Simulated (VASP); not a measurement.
# GdMg (Pm-3m) in VASP: single point with LDA+U

Aim: the single point of GdMg with LDA+U.

All numbers are computed with VASP 6.6.1; they aren't measurements. Logs are shortened: lines on timing, memory, paths and dates and some standing lists are left out, and cuts for length are marked.

## 1. The cell of the first run

The structure is cubic, space group Pm-3m (No. 221). Conventional cell: a = 3.824 Å, b = 3.824 Å, c = 3.824 Å, α = 90.00°, β = 90.00°, γ = 90.00°. Within 4.4 Å of Mg (site symmetry m-3m) lie 8 Gd at 3.31 Å and 6 Mg at 3.82 Å. Gd (site symmetry m-3m) has 8 Mg at 3.31 Å and 6 Gd at 3.82 Å within 4.4 Å.

## 2. Single point, LDA+U

INCAR

```
PREC     = Accurate       # precision mode
ENCUT    = 520            # plane-wave cutoff, eV
EDIFF    = 1E-6           # SCF threshold, eV
ISMEAR   = -1             # smearing method
SIGMA    = 0.1            # smearing width, eV
LREAL    = False          # projectors in reciprocal space
LASPH    = True           # aspherical terms in the spheres
NELM     = 150            # most SCF steps
ALGO     = Normal         # electronic algorithm
ISIF     = 2              # what is computed and relaxed
LWAVE    = False          # write WAVECAR
LCHARG   = False          # write CHGCAR
LMAXMIX  = 6              # l up to which the mixer works
LDAU     = True           # DFT+U
LDAUTYPE = 2            
LDAUL    = -1 3           # shell
LDAUU    = 0 4.4          # U, eV
LDAUJ    = 0 0          
LDAUPRINT= 1            
GGA      = CA             # functional
NBANDS   = 28             # bands
```

KPOINTS

```
regular mesh
0
Gamma
  7 7 4
```

POSCAR

```
GdMg
1.0
    3.8240000000      0.0000000000      0.0000000000
    0.0000000000      3.8240000000      0.0000000000
    0.0000000000      0.0000000000      7.6480000000
Mg Gd
2 2
Direct
    0.5000000000      0.5000000000      0.2500000000
    0.5000000000      0.5000000000      0.7500000000
    0.0000000000      0.0000000000      0.0000000000
    0.0000000000      0.0000000000      0.5000000000
```

Potentials or basis: VASP PAW PBE potentials, release 64 (Mg, Gd).

Command:

```console
> cat potpaw_PBE.64/Mg/POTCAR potpaw_PBE.64/Gd/POTCAR > POTCAR
> mpirun -np 1 vasp_std > vasp.out
```

OUTCAR:

```text
PREC = Accurate
   ENCUT = 520
   EDIFF = 1E-6
   ISMEAR = -1
   LREAL = False
   LASPH = True
   NELM = 150
   ISIF = 2
   GGA = CA

 ion  position               nearest neighbor table
   1  0.500  0.500  0.250-   3 3.31   4 3.31   3 3.31   4 3.31   3 3.31   4 3.31   3 3.31   4 3.31

   2  0.500  0.500  0.750-   3 3.31   4 3.31   3 3.31   4 3.31   3 3.31   4 3.31   3 3.31   4 3.31

   3  0.000  0.000  0.000-   1 3.31   2 3.31   1 3.31   2 3.31   1 3.31   2 3.31   1 3.31   2 3.31

   4  0.000  0.000  0.500-   1 3.31   2 3.31   1 3.31   2 3.31   1 3.31   2 3.31   1 3.31   2 3.31

  LATTYP: Found a simple tetragonal cell.
 ALAT       =     3.8240000000
 C/A-ratio  =     2.0000000000

  Lattice vectors:

 A1 = (   3.8240000000,   0.0000000000,   0.0000000000)
 A2 = (   0.0000000000,   3.8240000000,   0.0000000000)
 A3 = (   0.0000000000,   0.0000000000,   7.6480000000)

Analysis of symmetry for initial positions (statically):
=====================================================================
 Subroutine PRICEL returns following result:

  LATTYP: Found a simple cubic cell.
 ALAT       =     3.8240000000

  Lattice vectors:

 A1 = (   3.8240000000,   0.0000000000,   0.0000000000)
 A2 = (   0.0000000000,   3.8240000000,   0.0000000000)
 A3 = (   0.0000000000,   0.0000000000,   3.8240000000)

   2 primitive cells build up your supercell.

 Routine SETGRP: Setting up the symmetry group for a
 simple tetragonal supercell.

[... 239 lines left out ...]
  o =  0.0011  v =  0.0000  0.0000  0.0000  0.0000  0.0000  0.0000  0.0000  0.0000 -0.0000 -0.0000 -0.0000  0.7903 -0.0000  0.6127      0.0000  0.0000  0.0000  0.0000  0.0000  0.0000  0.0000  0.0000  0.0000  0.0000  0.0000  0.0000  0.0000  0.0000
  o =  0.0011  v =  0.0000  0.0000  0.0000  0.0000  0.0000  0.0000  0.0000 -0.6127  0.0000  0.7903  0.0000 -0.0000 -0.0000 -0.0000      0.0000  0.0000  0.0000  0.0000  0.0000  0.0000  0.0000  0.0000  0.0000  0.0000  0.0000  0.0000  0.0000  0.0000
  o =  0.0011  v = -0.6127  0.0000  0.7903  0.0000 -0.0000 -0.0000 -0.0000  0.0000  0.0000  0.0000  0.0000  0.0000  0.0000  0.0000      0.0000  0.0000  0.0000  0.0000  0.0000  0.0000  0.0000  0.0000  0.0000  0.0000  0.0000  0.0000  0.0000  0.0000
  o =  0.9417  v =  0.0000  0.0000  0.0000 -1.0000 -0.0000 -0.0000  0.0000  0.0000  0.0000  0.0000  0.0000  0.0000  0.0000  0.0000      0.0000  0.0000  0.0000  0.0000  0.0000  0.0000  0.0000  0.0000  0.0000  0.0000  0.0000  0.0000  0.0000  0.0000
  o =  0.9417  v =  0.0000  0.0000  0.0000  0.0000  0.0000  0.0000  0.0000  0.0000  0.0000  0.0000 -1.0000 -0.0000 -0.0000  0.0000      0.0000  0.0000  0.0000  0.0000  0.0000  0.0000  0.0000  0.0000  0.0000  0.0000  0.0000  0.0000  0.0000  0.0000
  o =  0.9424  v =  0.0000  0.0000  0.0000  0.0000 -0.6127 -0.0000  0.7903  0.0000  0.0000  0.0000  0.0000  0.0000  0.0000  0.0000      0.0000  0.0000  0.0000  0.0000  0.0000  0.0000  0.0000  0.0000  0.0000  0.0000  0.0000  0.0000  0.0000  0.0000
  o =  0.9424  v =  0.0000  0.0000  0.0000  0.0000  0.0000  0.0000  0.0000  0.0000  0.0000  0.0000  0.0000 -0.6127 -0.0000  0.7903      0.0000  0.0000  0.0000  0.0000  0.0000  0.0000  0.0000  0.0000  0.0000  0.0000  0.0000  0.0000  0.0000  0.0000
  o =  0.9424  v = -0.7903  0.0000 -0.6127 -0.0000  0.0000  0.0000  0.0000  0.0000  0.0000  0.0000  0.0000  0.0000  0.0000  0.0000      0.0000  0.0000  0.0000  0.0000  0.0000  0.0000  0.0000  0.0000  0.0000  0.0000  0.0000  0.0000  0.0000  0.0000
  o =  0.9424  v =  0.0000  0.0000  0.0000  0.0000  0.0000  0.0000  0.0000 -0.7903  0.0000 -0.6127 -0.0000  0.0000  0.0000  0.0000      0.0000  0.0000  0.0000  0.0000  0.0000  0.0000  0.0000  0.0000  0.0000  0.0000  0.0000  0.0000  0.0000  0.0000
  o =  0.9669  v =  0.0000  0.0000  0.0000  0.0000  0.0000  0.0000  0.0000  0.0000 -1.0000 -0.0000 -0.0000 -0.0000  0.0000 -0.0000      0.0000  0.0000  0.0000  0.0000  0.0000  0.0000  0.0000  0.0000  0.0000  0.0000  0.0000  0.0000  0.0000  0.0000
  o =  0.9669  v =  0.0000 -1.0000 -0.0000 -0.0000 -0.0000  0.0000 -0.0000  0.0000  0.0000  0.0000  0.0000  0.0000  0.0000  0.0000      0.0000  0.0000  0.0000  0.0000  0.0000  0.0000  0.0000  0.0000  0.0000  0.0000  0.0000  0.0000  0.0000  0.0000

 number of electron      39.9999987 magnetization

 Free energy of the ion-electron system (eV)
  ---------------------------------------------------
  ext. energy  EPLUGINS =         0.00000000
  ---------------------------------------------------
  free energy    TOTEN  =        -9.45850804 eV

  energy without entropy =       -9.24092705  energy(sigma->0) =       -9.34971755

 E-fermi :   2.3302     XC(G=0):  -9.5548

 val. band max:        2.3068551173   @ k =   0.2857   0.1429   0.5000
 cond. band min:       2.4089469256   @ k =   0.1429   0.1429   0.5000
 fundamental gap:      0.1020918083
 Fermi energy:         2.3301917346

 k-point     1 :       0.0000    0.0000    0.0000
  band No.  band energies     occupation
      1     -38.8792      2.00000
      2     -38.8653      2.00000
      3     -17.4241      2.00000
      4     -17.1077      2.00000
      5     -17.1076      2.00000
      6     -17.1076      2.00000
[... 733 lines left out ...]
     27       5.5815      0.00000
     28       5.5874      0.00000

 [... further k-points ...]

------------------------ aborting loop because EDIFF is reached ----------------------------------------

  FORCE on cell =-STRESS in cart. coord.  units (eV):
  Direction    XX          YY          ZZ          XY          YZ          ZX
  --------------------------------------------------------------------------------------
  -------------------------------------------------------------------------------------
  Total        0.7294147      0.7294147      0.5084675      0.0000000      0.0000000     -0.0000000
  in kB       10.4496430     10.4496430      7.2843391      0.0000000      0.0000000     -0.0000000
  external PRESSURE =       9.3945417 kB  Pullay stress =       0.0000000 kB

 VOLUME and BASIS-vectors are now :
 -----------------------------------------------------------------------------
  energy-cutoff  :      520.00
  volume of cell :      111.84
      direct lattice vectors                 reciprocal lattice vectors
     3.824000000  0.000000000  0.000000000     0.261506276  0.000000000  0.000000000
     0.000000000  3.824000000  0.000000000     0.000000000  0.261506276  0.000000000
     0.000000000  0.000000000  7.648000000     0.000000000  0.000000000  0.130753138

 POSITION                                       TOTAL-FORCE (eV/Angst)
 -----------------------------------------------------------------------------------
      1.91200      1.91200      1.91200         0.000000     -0.000000     -0.000000
      1.91200      1.91200      5.73600        -0.000000     -0.000000     -0.000000
      0.00000      0.00000      0.00000         0.000000      0.000000      0.000000
      0.00000      0.00000      3.82400         0.000000      0.000000      0.000000
 -----------------------------------------------------------------------------------
    total drift:                               -0.000000     -0.000000      0.000000

  FREE ENERGIE OF THE ION-ELECTRON SYSTEM (eV)
  ---------------------------------------------------
  free  energy   TOTEN  =        -9.4585080402 eV

  energy  without entropy=       -9.2409270537  energy(sigma->0) =       -9.34971755
```

OSZICAR:

```text
N       E                     dE             d eps       ncg     rms          rms(c)
DAV:   1     0.310263852453E+03    0.31026E+03   -0.13758E+04  2164   0.638E+03
[... 26 lines left out ...]
DAV:  28    -0.945850431933E+01   -0.74542E-05   -0.89077E-06  2304   0.113E-01    0.185E-01
DAV:  29    -0.945850067739E+01    0.36419E-05   -0.16598E-05  3016   0.116E-01    0.127E-01
DAV:  30    -0.945849184400E+01    0.88334E-05   -0.91117E-06  2316   0.740E-02    0.107E-01
DAV:  31    -0.945848986827E+01    0.19757E-05   -0.26025E-06  1648   0.337E-02    0.107E-01
DAV:  32    -0.945848306318E+01    0.68051E-05   -0.14234E-06  1412   0.473E-02    0.105E-01
DAV:  33    -0.945850831759E+01   -0.25254E-04   -0.13515E-05  2460   0.126E-01    0.699E-02
DAV:  34    -0.945850804022E+01    0.27737E-06   -0.37390E-06  1932   0.513E-02
   1 F= -.94585080E+01 E0= -.93497175E+01  d E =-.217581E+00
```

Wall time 2.9 min (1 thread of Intel Xeon Platinum 8488C (Sapphire Rapids), shared host); peak memory 0.24 GiB.

What came out:

```yaml
Free_energy: -9.4585 eV
Pressure: 0.9 GPa
Band_gap_on_the_k_mesh: zero (bands 20 and 21 overlap by 0.74 eV)
```

Eigenvalues of the final occupation matrices:
| site | spin | trace | eigenvalues |
| --- | --- | --- | --- |
| site 3 f | 1 | 3.80 | 0.00 0.00 0.00 0.94 0.94 0.94 0.97 |
| site 3 f | 2 | 3.80 | 0.00 0.00 0.00 0.94 0.94 0.94 0.97 |
| site 4 f | 1 | 3.80 | 0.00 0.00 0.00 0.94 0.94 0.94 0.97 |
| site 4 f | 2 | 3.80 | 0.00 0.00 0.00 0.94 0.94 0.94 0.97 |

Caveat: the PAW data sets were made with another functional, which shifts forces and pressure a little; spin-orbit coupling is left out, which moves the levels of the heavy elements; U without spin polarisation on a metal has little footing. Spin polarisation is off, so any magnetic state and its effect on volume and gap are missing.

The gap in the log of VASP goes by the Fermi energy; the results here count the filled bands.